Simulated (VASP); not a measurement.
LuB2Rh3: single point with PBEsol+D3(BJ)

The system is LuB2Rh3.

```
Lu B Rh
1.0
     5.40381    0.00000    0.00000
    -2.70191    4.67984    0.00000
     0.00000    0.00000    3.11880
Lu B Rh
1 2 3
Direct
  0.00000 0.00000 0.50000
  0.33333 0.66667 0.50000
  0.66667 0.33333 0.50000
  0.50000 0.50000 0.00000
  0.00000 0.50000 0.00000
  0.50000 0.00000 0.00000
```

```
Program                : VASP 6.6.1
Task                   : single point
Functional             : PBEsol
Dispersion             : D3(BJ)
Potentials or basis    : VASP PAW PBE potentials, release 64 (Lu, B, Rh_pv)
Cutoff                 : 600 eV
k mesh                 : 5 × 5 × 7
Occupations            : methfessel-paxton, width 0.05 eV
Spin                   : no spin polarisation
Dipole correction      : no
Further INCAR settings : ALGO = Normal; EDIFF = 1e-06; NBANDS = 47
```

```yaml
Pressure: -13.3 GPa
Band_gap_on_the_k_mesh: zero (bands 38 and 39 overlap by 0.61 eV)
Dispersion_energy_per_atom: -0.426 eV
```

Stress tensor (GPa, compression positive):
```
-13.42   0.00   0.00
  0.00 -13.42   0.00
  0.00   0.00 -13.05
```

Levels at points of the mesh, in eV from the Fermi level:
```csv
k point,band 36,band 37,band 38,band 39,band 40,band 41
"(0.00, 0.00, 0.00)",-1.29,-1.29,-1.05,0.48,0.80,0.97
```

It took 88 s on 1 thread of Intel(R) Xeon(R) Platinum 8488C (Sapphire Rapids), with other jobs on the host, peak memory 0.3 GiB.

Caveat: the cell stands under tension; the PAW data sets were made with another functional, which shifts forces and pressure a little; spin-orbit coupling is left out, which moves the levels of the heavy elements.
